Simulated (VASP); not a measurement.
The cell holds one Si (diamond) (100) slab, with vacuum along c, ions free to move until forces fall under 0.03 eV/Å, no reconstruction beyond this cell, dipole correction on.

Input:

```yaml
crystal:
  lattice:
    - [3.84365, 0.00000, 0.00000]
    - [0.00000, 3.84365, 0.00000]
    - [0.00000, 0.00000, 25.88458]
  atoms:
    - { symbol: Si, position: [0.25000, 0.50000, 0.31721] }
    - { symbol: Si, position: [0.25000, 0.00000, 0.36918] }
    - { symbol: Si, position: [0.75000, 0.00000, 0.42164] }
    - { symbol: Si, position: [0.75000, 0.50000, 0.47368] }
    - { symbol: Si, position: [0.25000, 0.50000, 0.52632] }
    - { symbol: Si, position: [0.25000, 0.00000, 0.57836] }
    - { symbol: Si, position: [0.75000, 0.00000, 0.63082] }
    - { symbol: Si, position: [0.75000, 0.50000, 0.68279] }
```

Computed with PBEsol GGA, VASP's PBE PAW potentials (set 64) (plane waves; VASP 6.6.1). Settings: 400 eV cut-off, 7×7×1 Γ-centred mesh, first-order Methfessel-Paxton smearing of 0.10 eV, potentials Si.

Slab and bulk use different k-meshes, so the surface energy is good to a few per cent at best.

### Question
Predict its surface energy, work function, band gap (on the k-mesh).

### Answer

The surface energy comes out as 2.29 J/m² and the work function is 5.44 eV. The band gap (on the k-mesh) is none (metal, semimetal or under 0.01 eV).

Measured: work function 4.91 eV (computed value higher by 0.53 eV), as given by Richard Tran et al., Surface Science (2019), arXiv:1902.07811. Real Si(100) reconstructs into rows of dimers, which this 1×1 cell can't form, so the difference isn't the functional's error alone. The missing gap likewise belongs to the unreconstructed surface with its dangling bonds, not to bulk silicon.

The cell is a thin slab with vacuum, built from Si (diamond): (100) face.
